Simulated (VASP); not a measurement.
CsCo2S2, 5 atoms in the cell. Symmetry: I4/mmm, No. 139, tetragonal system. The conventional cell has a = 3.766 Å, b = 3.766 Å, c = 14.736 Å, α = 90.00°, β = 90.00°, γ = 90.00°. Around Cs (site symmetry 4/mmm) lie 8 S at 3.52 Å and 4 Cs at 3.77 Å. Around Co (site symmetry -4m2) lie 4 S at 2.33 Å and 4 Co at 2.66 Å. S (site symmetry 4mm) is surrounded by 4 Co at 2.33 Å. The cell comes from a database or a generator and needn't be the stable form of this composition.

| Property | Result |
| --- | --- |
| Program | VASP 6.6.1 |
| Task | single point |
| Functional | PBE |
| Potentials or basis | VASP PAW PBE potentials, release 64 (Cs_sv, Co, S) |
| Cutoff | 520 eV |
| k mesh | 2 × 2 × 2 |
| Occupations | gaussian, width 0.1 eV |
| Spin | collinear spin, typed start |
| Starting moments | [0.0, 2.02, 2.02, 0.16, 0.16] μB |
| Dipole correction | no |
| Further INCAR settings | ALGO = Fast; EDIFF = 1e-07; NBANDS = 32 |

Potentials or basis: VASP PAW PBE potentials, release 64 (Cs_sv, Co, S).

The run is started by

```sh
$ cat potpaw_PBE.64/Cs_sv/POTCAR potpaw_PBE.64/Co/POTCAR potpaw_PBE.64/S/POTCAR > POTCAR
$ mpirun -np 1 vasp_std > vasp.out
```

Hardware: 1 thread of Intel(R) Xeon(R) Platinum 8488C (Sapphire Rapids), with other jobs on the host.

**Question.** Estimate the wall time of this run.

**Answer.** It took 3 min on 1 thread of Intel(R) Xeon(R) Platinum 8488C (Sapphire Rapids), with other jobs on the host, peak memory 0.66 GiB. Counts: scf iterations 34, k points 4.
